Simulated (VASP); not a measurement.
# RhCl2 (P4_2/mnm) in VASP: reference runs

Aim: a first look at RhCl2 with PBE, on the cell as given and on a disturbed one.

All numbers are computed with VASP 6.6.1; they aren't measurements. Logs are shortened: lines on timing, memory, paths and dates and some standing lists are left out, and cuts for length are marked.

**1. The crystal as given**

It takes space group P4_2/mnm (No. 136, tetragonal). The conventional cell has a = 5.690 Å, b = 5.690 Å, c = 3.728 Å, α = 90.00°, β = 90.00°, γ = 90.00°. Rh (site symmetry mmm) has 6 Cl at 2.44 to 2.45 Å as nearest neighbours. Cl (site symmetry m2m) has 3 Rh at 2.44 to 2.45 Å as nearest neighbours.

The cell comes from a database or a generator and needn't be the stable form of this composition.

**2. Single point, PBE**

The input, INCAR:

```
SYSTEM = RhCl2
PREC = Accurate
ENCUT = 520
EDIFF = 1E-7
ISMEAR = -1
SIGMA = 0.05
LREAL = .FALSE.
LASPH = .TRUE.
NELM = 80
ALGO = Normal
ISIF = 2
LWAVE = .FALSE.
LCHARG = .TRUE.
GGA = PE
LELF = .TRUE.
LVHAR = .TRUE.
NBANDS = 38
```

The input, KPOINTS:

```
Automatic mesh
0
G
  5 5 7
  0 0 0
```

The input, POSCAR:

```
RhCl2
1.0
    5.6899730000      0.0000000000      0.0000000000
    0.0000000000      5.6899730000      0.0000000000
    0.0000000000      0.0000000000      3.7283670000
Rh Cl
2 4
Direct
    0.5000000000      0.5000000000      0.5000000000
    0.0000000000      0.0000000000      0.0000000000
    0.8026200000      0.1973800000      0.5000000000
    0.1973800000      0.8026200000      0.5000000000
    0.6973800000      0.6973800000      0.0000000000
    0.3026200000      0.3026200000      0.0000000000
```

Potentials or basis: VASP PAW PBE potentials, release 64 (Rh_pv, Cl).

On the command line:

```bash
$ cat potpaw_PBE.64/Rh_pv/POTCAR potpaw_PBE.64/Cl/POTCAR > POTCAR
$ mpirun -np 1 vasp_std > vasp.out
```

OUTCAR:

```text
SYSTEM = RhCl2
   PREC = Accurate
   ENCUT = 520
   EDIFF = 1E-7
   ISMEAR = -1
   LREAL = .FALSE.
   LASPH = .TRUE.
   NELM = 80
   ISIF = 2
   GGA = PE

 ion  position               nearest neighbor table
   1  0.500  0.500  0.500-   3 2.44   4 2.44   5 2.45   6 2.45   5 2.45   6 2.45
   2  0.000  0.000  0.000-   5 2.44   6 2.44   3 2.45   4 2.45   3 2.45   4 2.45
   3  0.803  0.197  0.500-   1 2.44   2 2.45   2 2.45
   4  0.197  0.803  0.500-   1 2.44   2 2.45   2 2.45
   5  0.697  0.697  0.000-   2 2.44   1 2.45   1 2.45
   6  0.303  0.303  0.000-   2 2.44   1 2.45   1 2.45

  LATTYP: Found a simple tetragonal cell.
 ALAT       =     5.6899730000
 C/A-ratio  =     0.6552521427

  Lattice vectors:

 A1 = (   5.6899730000,   0.0000000000,   0.0000000000)
 A2 = (   0.0000000000,   5.6899730000,   0.0000000000)
 A3 = (   0.0000000000,   0.0000000000,   3.7283670000)

Analysis of symmetry for initial positions (statically):
=====================================================================
 Subroutine PRICEL returns:
 Original cell was already a primitive cell.

 Routine SETGRP: Setting up the symmetry group for a
 simple tetragonal supercell.

 Subroutine GETGRP returns: Found 16 space group operations
 (whereof  8 operations were pure point group operations)
 out of a pool of 16 trial point group operations.

The static configuration has the point symmetry D_2h.
 The point group associated with its full space group is D_4h.

Analysis of symmetry for dynamics (positions and initial velocities):
=====================================================================
 Subroutine PRICEL returns:
 Original cell was already a primitive cell.

 Routine SETGRP: Setting up the symmetry group for a
 simple tetragonal supercell.

 Subroutine GETGRP returns: Found 16 space group operations
 (whereof  8 operations were pure point group operations)
 out of a pool of 16 trial point group operations.

The dynamic configuration has the point symmetry D_2h.
 The point group associated with its full space group is D_4h.

 Subroutine INISYM returns: Found 16 space group operations
 (whereof  8 operations are pure point group operations),
 and found     1 'primitive' translations

----------------------------------------------------------------------------------------

                                     Primitive cell

  volume of cell :     120.7088

  direct lattice vectors                    reciprocal lattice vectors
     5.689973000  0.000000000  0.000000000     0.175747758  0.000000000  0.000000000
     0.000000000  5.689973000  0.000000000     0.000000000  0.175747758  0.000000000
     0.000000000  0.000000000  3.728367000     0.000000000  0.000000000  0.268213939

  length of vectors
     5.689973000  5.689973000  3.728367000     0.175747758  0.175747758  0.268213939

  position of ions in fractional coordinates (direct lattice)
     0.500000000  0.500000000  0.500000000
     0.000000000  0.000000000  0.000000000
     0.802620000  0.197380000  0.500000000
     0.197380000  0.802620000  0.500000000
     0.697380000  0.697380000  0.000000000
     0.302620000  0.302620000  0.000000000

  ion indices of the primitive-cell ions
   primitive index   ion index
                 1           1
                 2           2
                 3           3
                 4           4
                 5           5
                 6           6

----------------------------------------------------------------------------------------

 KPOINTS: Automatic mesh

Automatic generation of k-mesh.
 Grid dimensions read from file:
 generate k-points for:    5    5    7

 Generating k-lattice:

  Cartesian coordinates                     Fractional coordinates (reciprocal lattice)
     0.035149552  0.000000000  0.000000000     0.200000000  0.000000000  0.000000000
     0.000000000  0.035149552  0.000000000     0.000000000  0.200000000  0.000000000
     0.000000000  0.000000000  0.038316277     0.000000000  0.000000000  0.142857143

  Length of vectors
     0.035149552  0.035149552  0.038316277

  Shift w.r.t. Gamma in fractional coordinates (k-lattice)
     0.000000000  0.000000000  0.000000000

 Subroutine IBZKPT returns following result:
 ===========================================

 Found     24 irreducible k-points:

 Following reciprocal coordinates:
            Coordinates               Weight
  0.000000  0.000000  0.000000      1.000000
  0.200000  0.000000  0.000000      4.000000
  0.400000  0.000000  0.000000      4.000000
  0.200000  0.200000  0.000000      4.000000
  0.400000  0.200000  0.000000      8.000000
  0.400000  0.400000  0.000000      4.000000
[... 16 lines left out ...]
  0.400000  0.200000  0.428571     16.000000
  0.400000  0.400000  0.428571      8.000000
   k-points           NKPTS =     24   k-points in BZ     NKDIM =     24   number of bands    NBANDS=     38
   number of dos      NEDOS =    301   number of ions     NIONS =      6
   total plane-waves  NPLWV =  49392
   dimension x,y,z NGX =    42 NGY =   42 NGZ =   28
   dimension x,y,z NGXF=    84 NGYF=   84 NGZF=   56
   ions per type =               2   4
   NGX,Y,Z   is equivalent  to a cutoff of  12.27, 12.27, 12.49 a.u.
   NGXF,Y,Z  is equivalent  to a cutoff of  24.54, 24.54, 24.97 a.u.
 SYSTEM =  RhCl2
   PREC   = accura    normal or accurate (medium, high low for compatibility)
   ISTART =      0    job   : 0-new  1-cont  2-samecut
   ICHARG =      2    charge: 1-file 2-atom 10-const
   ISPIN  =      1    spin polarized calculation?
   LNONCOLLINEAR =      F non collinear calculations
   LSORBIT =      F    spin-orbit coupling
   LASPH  =      T    aspherical Exc in radial PAW
   ENCUT  =  520.0 eV  38.22 Ry    6.18 a.u.  10.58 10.58  6.93*2*pi/ulx,y,z
   NELM   =     80;   NELMIN=  2; NELMDL= -5     # of ELM steps
   EDIFF  = 0.1E-06   stopping-criterion for ELM
   LREAL  =      F    real-space projection
   EDIFFG = 0.1E-05   stopping-criterion for IOM
   NSW    =      0    number of steps for IOM
   IBRION =     -1    ionic relax: 0-MD 1-quasi-New 2-CG
   NFREE  =      0    steps in history (QN), initial steepest desc. (CG)
   ISIF   =      2    stress and relaxation
   ISYM   =      2    0-nonsym 1-usesym 2-fastsym
   POTIM  = 0.5000    time-step for ionic-motion
   TEBEG  =    0.0;   TEEND  =   0.0 temperature during run
   PSTRESS=    0.0 pullay stress
   NELECT =      58.0000    total number of electrons
   NUPDOWN=      -1.0000    fix difference up-down
   EMIN   =  10.00;   EMAX   =-10.00  energy-range for DOS
   EFERMI =   0.00;   METHOD = LEGACY
   ISMEAR =    -1;   SIGMA  =   0.05  broadening in eV -4-tet -1-fermi 0-gaus
   EFERMI_NEDOS =   21; number of points for ismear=-14 and -15
   IALGO  =     38    algorithm
   IMIX   =      4    mixing-type and parameters
     AMIX     =   0.40;   BMIX     =  1.00
     AMIX_MAG =   1.60;   BMIX_MAG =  1.00
  volume/ion in A,a.u.               =      20.12       135.76
  Fermi-wavevector in a.u.,A,eV,Ry     =   1.282245  2.423092 22.370062  1.644153
  Thomas-Fermi vector in A             =   2.414568
   LORBIT       =      0    0 simple, 1 ext, 2 COOP (PROOUT), +10 PAW based schemes
   GGA     = PE    functional components
   LHFCALC =     F    Hartree Fock is set to
   AEXX    =    0.0000 exact exchange contribution
   IVDW    =     0    specifies the selected vdW correction
   LEPSILON=     F    determine dielectric tensor
   LRPA    =     F    only Hartree local field effects (RPA)
 non-spin polarized calculation
  energy-cutoff  :      520.00
  volume of cell :      120.71
 maximum number of plane-waves:      3297
 NGX is ok and might be reduce to    42
   NGX = 21   NGY = 21   NGZ = 13

 number of electron      58.0000005 magnetization

 Free energy of the ion-electron system (eV)
  ---------------------------------------------------
  ext. energy  EPLUGINS =         0.00000000
  ---------------------------------------------------
  free energy    TOTEN  =       -24.07269502 eV

  energy without entropy =      -24.05244200  energy(sigma->0) =      -24.06256851

 E-fermi :   5.0081     XC(G=0): -10.0021

 val. band max:        4.9706189429   @ k =   0.0000   0.0000   0.4286
 cond. band min:       5.0317118433   @ k =   0.4000   0.2000   0.2857
 fundamental gap:      0.0610929004
 Fermi energy:         5.0081471756

 k-point     1 :       0.0000    0.0000    0.0000
  band No.  band energies     occupation
      1     -41.3943      2.00000
      2     -41.3938      2.00000
      3     -41.2093      2.00000
      4     -41.2093      2.00000
      5     -41.1798      2.00000
      6     -41.1798      2.00000
[... 30 lines left out ...]
     37      11.7708      0.00000
     38      12.5465      0.00000

 k-point     2 :       0.2000    0.0000    0.0000
  band No.  band energies     occupation
      1     -41.3943      2.00000
      2     -41.3938      2.00000
      3     -41.2093      2.00000
      4     -41.2093      2.00000
      5     -41.1799      2.00000
      6     -41.1799      2.00000
[... 30 lines left out ...]
     37      12.4154      0.00000
     38      12.9624      0.00000

 k-point     3 :       0.4000    0.0000    0.0000
  band No.  band energies     occupation
      1     -41.3941      2.00000
      2     -41.3940      2.00000
      3     -41.2092      2.00000
      4     -41.2092      2.00000
      5     -41.1799      2.00000
      6     -41.1799      2.00000
[... 30 lines left out ...]
     37      13.3094      0.00000
[... 781 lines left out ...]
 k-point    23 :       0.4000    0.2000    0.4286
  band No.  band energies     occupation
      1     -41.4056      2.00000
      2     -41.4055      2.00000
      3     -41.2085      2.00000
      4     -41.2085      2.00000
      5     -41.1782      2.00000
      6     -41.1782      2.00000
[... 30 lines left out ...]
     37      13.4470      0.00000
     38      13.5974      0.00000

 k-point    24 :       0.4000    0.4000    0.4286
  band No.  band energies     occupation
      1     -41.4056      2.00000
      2     -41.4055      2.00000
      3     -41.2085      2.00000
      4     -41.2085      2.00000
      5     -41.1782      2.00000
      6     -41.1782      2.00000
[... 30 lines left out ...]
     37      13.7032      0.00000
     38      13.8605      0.00000

------------------------ aborting loop because EDIFF is reached ----------------------------------------

  FORCE on cell =-STRESS in cart. coord.  units (eV):
  Direction    XX          YY          ZZ          XY          YZ          ZX
  --------------------------------------------------------------------------------------
  -------------------------------------------------------------------------------------
  Total       -0.5831244     -0.5831244     -0.5977031      0.0000000      0.0000000      0.0000000
  in kB       -7.7398540     -7.7398540     -7.9333576      0.0000000      0.0000000      0.0000000
  external PRESSURE =      -7.8043552 kB  Pullay stress =       0.0000000 kB

 VOLUME and BASIS-vectors are now :
 -----------------------------------------------------------------------------
  energy-cutoff  :      520.00
  volume of cell :      120.71
      direct lattice vectors                 reciprocal lattice vectors
     5.689973000  0.000000000  0.000000000     0.175747758  0.000000000  0.000000000
     0.000000000  5.689973000  0.000000000     0.000000000  0.175747758  0.000000000
     0.000000000  0.000000000  3.728367000     0.000000000  0.000000000  0.268213939

 POSITION                                       TOTAL-FORCE (eV/Angst)
 -----------------------------------------------------------------------------------
      2.84499      2.84499      1.86418         0.000000      0.000000      0.000000
      0.00000      0.00000      0.00000         0.000000      0.000000      0.000000
      4.56689      1.12309      1.86418         0.041519     -0.041519      0.000000
      1.12309      4.56689      1.86418        -0.041519      0.041519      0.000000
      3.96807      3.96807      0.00000        -0.041519     -0.041519      0.000000
      1.72190      1.72190      0.00000         0.041519      0.041519     -0.000000
 -----------------------------------------------------------------------------------
    total drift:                                0.000000     -0.000000     -0.000000

  FREE ENERGIE OF THE ION-ELECTRON SYSTEM (eV)
  ---------------------------------------------------
  free  energy   TOTEN  =       -24.0726950204 eV

  energy  without entropy=      -24.0524420014  energy(sigma->0) =      -24.06256851
```

Run time: 97 s. Hardware: 1 thread of Intel Xeon Platinum 8259CL at 2.50GHz (Skylake/Cascade Lake), shared host; peak memory 0.25 GiB.

Results:

```
Free energy            : -24.0727 eV
Pressure               : -0.8 GPa
Largest force          : 0.059 eV/Å
Band gap on the k mesh : none (metal or under the smearing width)
```

Forces in eV/Å, atoms in the order of the input:
```
Rh   0.000  0.000  0.000
Rh   0.000  0.000  0.000
Cl   0.042 -0.042  0.000
Cl  -0.042  0.042  0.000
Cl  -0.042 -0.042  0.000
Cl   0.042  0.042  0.000
```

Levels at points of the mesh, in eV from the Fermi level:
```csv
k point,band 27,band 28,band 29,band 30,band 31,band 32
"(0.00, 0.00, 0.00)",-1.71,-0.90,-0.27,1.05,1.05,1.97
```

**3. Single point, PBE (atoms moved at random, drawn with an rms of 0.05 Å)**

INCAR, as its differences from that of step 2:

```diff
@@ -8,3 +8,3 @@
 LASPH = .TRUE.
-NELM = 80
+NELM = 100
 ALGO = Normal
```

The input, KPOINTS:

```
regular mesh
0
G
  5 5 7
  0 0 0
```

The input, POSCAR:

```
RhCl2
1.0
    5.6899730000      0.0000000000      0.0000000000
    0.0000000000      5.6899730000      0.0000000000
    0.0000000000      0.0000000000      3.7283670000
Rh Cl
2 4
Direct
    0.4938390000      0.5056970000      0.4997760000
    0.0008230000      0.0089340000     -0.0035240000
    0.8020170000      0.1870420000      0.5041400000
    0.1990310000      0.8017670000      0.4880210000
    0.6976810000      0.6988790000     -0.0111270000
    0.3054450000      0.3005860000      0.0031310000
```

Potentials or basis: VASP PAW PBE potentials, release 64 (Rh_pv, Cl).

On the command line:

```bash
$ cat potpaw_PBE.64/Rh_pv/POTCAR potpaw_PBE.64/Cl/POTCAR > POTCAR
$ mpirun -np 1 vasp_std > vasp.out
```

Run time: 7.5 min. Hardware: 1 thread of Intel Xeon Platinum 8259CL at 2.50GHz (Skylake/Cascade Lake), shared host; peak memory 0.42 GiB.

Results (log left out):

```yaml
Free_energy: -24.0272 eV
Pressure: -0.5 GPa
Largest_force: 0.481 eV/Å
Band_gap_on_the_k_mesh: none (metal or under the smearing width)
```

Forces in eV/Å, atoms in the order of the input:
```
Rh   0.358 -0.275 -0.144
Rh   0.030 -0.461  0.016
Cl  -0.213  0.395 -0.171
Cl  -0.208  0.227  0.178
Cl  -0.024 -0.054  0.203
Cl   0.057  0.167 -0.082
```

Stress tensor (GPa, compression positive):
```
-0.49 -0.19  0.37
-0.19 -0.48 -0.07
 0.37 -0.07 -0.49
```

Levels at points of the mesh, in eV from the Fermi level:
```csv
k point,band 27,band 28,band 29,band 30,band 31,band 32
"(0.00, 0.00, 0.00)",-1.67,-0.88,-0.28,1.03,1.08,1.94
```
